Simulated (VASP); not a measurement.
# HgPt: single point with PBEsol

Crystal: HgPt.

```
CELL_PARAMETERS angstrom
2.91756 0.00000 0.00000
0.00000 2.91756 0.00000
0.00000 0.00000 3.98828
ATOMIC_POSITIONS crystal
Hg 0.00000 0.00000 0.00000
Pt 0.50000 0.50000 0.50000
```

This cell differs from its parent crystal: biaxial strain in the a-b plane: -2.0 %, then relaxed in part.

```yaml
Program: VASP 6.6.1
Task: single point
Functional: PBEsol
Potentials_or_basis: VASP PAW PBE potentials, release 64 (Hg, Pt)
Cutoff: 520 eV
k_mesh: 14 × 14 × 12
Occupations: gaussian, width 0.1 eV
Spin: no spin polarisation
```

| Quantity | Value |
| --- | --- |
| Pressure | 3.1 GPa |
| Band gap on the k mesh | zero (bands 11 and 12 overlap by 3.85 eV) |

Stress tensor (GPa, compression positive):
```
4.03 0.00 0.00
0.00 4.03 0.00
0.00 0.00 1.36
```

Levels at points of the mesh, in eV from the Fermi level:
```
           k point  band 8  band 9  band 10  band 11  band 12  band 13  band 14  band 15
(0.00, 0.00, 0.00)   -3.17   -1.08    -1.08    -0.68     0.82     5.85     9.10     9.10
(0.50, 0.00, 0.00)   -3.84   -3.19    -2.20    -1.54     1.15     8.02     9.08     9.66
(0.50, 0.50, 0.00)   -1.61   -1.31     0.14     0.14     0.29     4.24     5.85     8.98
(0.00, 0.00, 0.50)   -4.46   -2.63    -2.00    -2.00    -0.79    13.82    13.82    14.58
(0.50, 0.00, 0.50)   -1.98   -1.54    -1.16    -1.09    -1.01     2.50     3.31    13.73
(0.50, 0.50, 0.50)   -4.34   -1.75     0.29     2.10     5.67     5.81     5.81     5.99
```

Run time: 47 s on 1 thread of Intel(R) Xeon(R) Platinum 8559C (Emerald Rapids) (shared host), peak memory 0.27 GiB.

Caveat: the cell differs from its parent crystal (biaxial strain in the a-b plane: -2.0 %, then relaxed in part); the cell stands under pressure; the PAW data sets were made with another functional, which shifts forces and pressure a little; spin-orbit coupling is left out, which moves the levels of the heavy elements.
